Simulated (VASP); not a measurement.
# NaMoO3 (Pm-3m) in VASP: relaxation of cell and atoms with PBEsol

Aim: the relaxation of cell and atoms of NaMoO3 with PBEsol.

Everything below comes from runs of VASP 6.6.1. Logs are shortened: lines on timing, memory, paths and dates and some standing lists are left out, and cuts for length are marked.

## Step 1: The cell of the first run

Symmetry: Pm-3m, No. 221, cubic system. Conventional cell: a = 3.949 Å, b = 3.949 Å, c = 3.949 Å, α = 90.00°, β = 90.00°, γ = 90.00°. Within 3.7 Å of Na (site symmetry m-3m) lie 12 O at 2.79 Å and 8 Mo at 3.42 Å. Mo (site symmetry m-3m) has 6 O at 1.97 Å within 2.6 Å. Within 2.6 Å of O (site symmetry 4/mmm) lie 2 Mo at 1.97 Å.

## Step 2: Relaxation of cell and atoms, PBEsol, collinear spin

INCAR

```
SYSTEM = NaMoO3
PREC     = Accurate       ! precision mode
ENCUT    = 600            ! plane-wave cutoff, eV
EDIFF    = 1E-7           ! SCF threshold, eV
ISMEAR   = -1             ! smearing method
SIGMA    = 0.02           ! smearing width, eV
LREAL    = .FALSE.        ! projectors in reciprocal space
LASPH    = .TRUE.         ! aspherical terms in the spheres
NELM     = 150            ! most SCF steps
ALGO     = Normal         ! electronic algorithm
ISIF     = 3              ! what is computed and relaxed
LWAVE    = .FALSE.        ! write WAVECAR
LCHARG   = .FALSE.        ! write CHGCAR
ISPIN    = 2              ! spin polarisation
MAGMOM   = 0 1 0 0 0      ! initial moments
LORBIT   = 11             ! projections on sites
LMAXMIX  = 4              ! l up to which the mixer works
GGA      = PS             ! functional
IBRION   = 2              ! ionic algorithm
NSW      = 80             ! ionic steps
EDIFFG   = -0.03          ! ionic threshold
```

KPOINTS

```
regular mesh
0
G
  6 6 6
  0 0 0
```

POSCAR

```
NaMoO3
1.0
    3.9488820000      0.0000000000      0.0000000000
    0.0000000000      3.9488820000      0.0000000000
    0.0000000000      0.0000000000      3.9488820000
Na Mo O
1 1 3
Direct
    0.5000000000      0.5000000000      0.5000000000
    0.0000000000      0.0000000000      0.0000000000
    0.5000000000      0.0000000000      0.0000000000
    0.0000000000      0.5000000000      0.0000000000
    0.0000000000      0.0000000000      0.5000000000
```

Potentials or basis: VASP PAW PBE potentials, release 64 (Na_pv, Mo_sv, O).

Run with:

```console
> cat potpaw_PBE.64/Na_pv/POTCAR potpaw_PBE.64/Mo_sv/POTCAR potpaw_PBE.64/O/POTCAR > POTCAR
> mpirun -np 1 vasp_std > vasp.out
```

OUTCAR:

```text
SYSTEM = NaMoO3
   PREC = Accurate
   ENCUT = 600
   EDIFF = 1E-7
   ISMEAR = -1
   LREAL = .FALSE.
   LASPH = .TRUE.
   NELM = 150
   ISIF = 3
   ISPIN = 2
   LORBIT = 11
   GGA = PS
   IBRION = 2
   NSW = 80
   EDIFFG = -0.03

 ion  position               nearest neighbor table
   1  0.500  0.500  0.500-
   2  0.000  0.000  0.000-   3 1.97   4 1.97   5 1.97   5 1.97   4 1.97   3 1.97
   3  0.500  0.000  0.000-   2 1.97   2 1.97
   4  0.000  0.500  0.000-   2 1.97   2 1.97
   5  0.000  0.000  0.500-   2 1.97   2 1.97

  LATTYP: Found a simple cubic cell.
 ALAT       =     3.9488820000

  Lattice vectors:

 A1 = (   3.9488820000,   0.0000000000,   0.0000000000)
 A2 = (   0.0000000000,   3.9488820000,   0.0000000000)
 A3 = (   0.0000000000,   0.0000000000,   3.9488820000)

Analysis of symmetry for initial positions (statically):
=====================================================================
 Subroutine PRICEL returns:
 Original cell was already a primitive cell.

 Routine SETGRP: Setting up the symmetry group for a
 simple cubic supercell.

 Subroutine GETGRP returns: Found 48 space group operations
 (whereof 48 operations were pure point group operations)
 out of a pool of 48 trial point group operations.

The static configuration has the point symmetry O_h .

Analysis of symmetry for dynamics (positions and initial velocities):
=====================================================================
 Subroutine PRICEL returns:
 Original cell was already a primitive cell.

 Routine SETGRP: Setting up the symmetry group for a
 simple cubic supercell.

 Subroutine GETGRP returns: Found 48 space group operations
 (whereof 48 operations were pure point group operations)
 out of a pool of 48 trial point group operations.

The dynamic configuration has the point symmetry O_h .

Analysis of structural, dynamic, and magnetic symmetry:
=====================================================================
 Subroutine PRICEL returns:
 Original cell was already a primitive cell.

 Routine SETGRP: Setting up the symmetry group for a
 simple cubic supercell.

 Subroutine GETGRP returns: Found 48 space group operations
 (whereof 48 operations were pure point group operations)
 out of a pool of 48 trial point group operations.

The overall configuration has the point symmetry O_h .

 Subroutine INISYM returns: Found 48 space group operations
 (whereof 48 operations are pure point group operations),
 and found     1 'primitive' translations
[... 114 lines left out ...]
   IMIX   =      4    mixing-type and parameters
     AMIX     =   0.40;   BMIX     =  1.00
     AMIX_MAG =   1.60;   BMIX_MAG =  1.00
  volume/ion in A,a.u.               =      12.32        83.11
  Fermi-wavevector in a.u.,A,eV,Ry     =   1.405904  2.656773 26.892799  1.976565
  Thomas-Fermi vector in A             =   2.528318
   LORBIT       =     11    0 simple, 1 ext, 2 COOP (PROOUT), +10 PAW based schemes
   GGA     = PS    functional components
   LHFCALC =     F    Hartree Fock is set to
   AEXX    =    0.0000 exact exchange contribution
   IVDW    =     0    specifies the selected vdW correction
   LEPSILON=     F    determine dielectric tensor
   LRPA    =     F    only Hartree local field effects (RPA)
 conjugate gradient relaxation of ions
 spin polarized calculation
  energy-cutoff  :      600.00
  volume of cell :       61.58
 maximum number of plane-waves:      2103
 NGX is ok and might be reduce to    32
   NGX = 15   NGY = 15   NGZ = 15

--------------------------------------- Ionic step        1  -------------------------------------------

 number of electron      38.9999986 magnetization       0.1792375

 number of electron      38.9999984 magnetization      -0.0542665

 Free energy of the ion-electron system (eV)
  ---------------------------------------------------
  ext. energy  EPLUGINS =         0.00000000
  ---------------------------------------------------
  free energy    TOTEN  =       -39.09339290 eV

  energy without entropy =      -39.08930516  energy(sigma->0) =      -39.09134903

------------------------ aborting loop because EDIFF is reached ----------------------------------------

  FORCE on cell =-STRESS in cart. coord.  units (eV):
  Direction    XX          YY          ZZ          XY          YZ          ZX
  --------------------------------------------------------------------------------------
  -------------------------------------------------------------------------------------
  Total       -4.6666501     -4.6666501     -4.6666501      0.0000000      0.0000000      0.0000000
  in kB     -121.4208730   -121.4208730   -121.4208730      0.0000000      0.0000000      0.0000000
  external PRESSURE =    -121.4208730 kB  Pullay stress =       0.0000000 kB
[... 65 lines left out ...]
--------------------------------------- Ionic step        3  -------------------------------------------

 number of electron      38.9999995 magnetization      -0.0428985

 Free energy of the ion-electron system (eV)
  ---------------------------------------------------
  ext. energy  EPLUGINS =         0.00000000
  ---------------------------------------------------
  free energy    TOTEN  =       -39.25620954 eV

  energy without entropy =      -39.25211213  energy(sigma->0) =      -39.25416084

 E-fermi :   5.6440     XC(G=0): -10.9788

 val. band max:        5.6435003796   @ k =   0.1667   0.1667   0.0000
 cond. band min:       5.6618482052   @ k =   0.3333   0.1667   0.1667
 fundamental gap:      0.0183478255
 Fermi energy:         5.6439871599

 spin component 1

 k-point     1 :       0.0000    0.0000    0.0000
  band No.  band energies     occupation
      1     -57.1251      1.00000
      2     -31.3017      1.00000
      3     -31.3017      1.00000
      4     -31.3017      1.00000
      5     -18.0079      1.00000
      6     -18.0079      1.00000
[... 529 lines left out ...]
     23      11.3105      0.00000
     24      14.3945      0.00000
 Fermi energy:         5.6439871599

 spin component 2

 k-point     1 :       0.0000    0.0000    0.0000
  band No.  band energies     occupation
      1     -57.1492      1.00000
      2     -31.3277      1.00000
      3     -31.3277      1.00000
      4     -31.3277      1.00000
      5     -18.0080      1.00000
      6     -18.0080      1.00000
[... 561 lines left out ...]
  FREE ENERGIE OF THE ION-ELECTRON SYSTEM (eV)
  ---------------------------------------------------
  free  energy   TOTEN  =       -39.2562095378 eV

  energy  without entropy=      -39.2521121337  energy(sigma->0) =      -39.25416084

 reached required accuracy - stopping structural energy minimisation

 total charge

# of ion       s       p       d       tot
------------------------------------------
    1        0.032   5.975   0.000   6.007
    2        2.367   6.359   3.718  12.444
    3        1.560   3.478   0.000   5.038
    4        1.560   3.478   0.000   5.038
    5        1.560   3.478   0.000   5.038
--------------------------------------------------
tot          7.078  22.768   3.718  33.564

 magnetization (x)

# of ion       s       p       d       tot
------------------------------------------
    1       -0.000  -0.000   0.000  -0.000
    2       -0.000  -0.000  -0.034  -0.034
    3       -0.000  -0.001   0.000  -0.001
    4       -0.000  -0.001   0.000  -0.001
    5       -0.000  -0.001   0.000  -0.001
--------------------------------------------------
tot         -0.000  -0.003  -0.034  -0.038
```

Wall time 76 s (1 thread of Intel Xeon 6975P-C (Granite Rapids), shared host); peak memory 0.24 GiB.

What came out:

| Item | Value |
| --- | --- |
| Free energy | -39.2562 eV |
| Relaxed volume | 11.52 Å³/atom |
| Relaxed cell | a = 3.862 Å, b = 3.862 Å, c = 3.862 Å, α = 90.00°, β = 90.00°, γ = 90.00° |
| Space group after relaxing (to 0.1 Å) | Pm-3m (No. 221) |
| Energy gained by relaxing | 32.6 meV/atom |
| Ionic steps | 3 |
| Pressure after relaxing | -0.2 GPa |
| Net moment | -0.04 μB per cell |
| Site moments | Na -0.00; Mo -0.03; O -0.00 μB |
| Valence electrons inside the program's atomic spheres | Na 6.01; Mo 12.44; O 5.04 |

Step by step:
```
step  energy change (eV)  largest force (eV/Å)  pressure (GPa)  volume (Å³)
   1              0.0000                0.0000          -12.14        61.58
   2              0.0347                0.0000           17.27        53.63
   3             -0.1628                0.0000           -0.18        57.59
```

Final structure:
```xyz
5
Lattice="3.8618 0.0000 0.0000 0.0000 3.8618 0.0000 0.0000 0.0000 3.8618" Properties=species:S:1:pos:R:3 pbc="T T T"
Na    1.9309    1.9309    1.9309
Mo    0.0000    0.0000    0.0000
O     1.9309    0.0000    0.0000
O     0.0000    1.9309    0.0000
O     0.0000    0.0000    1.9309
```

Caveat: the PAW data sets were made with another functional, which shifts forces and pressure a little.
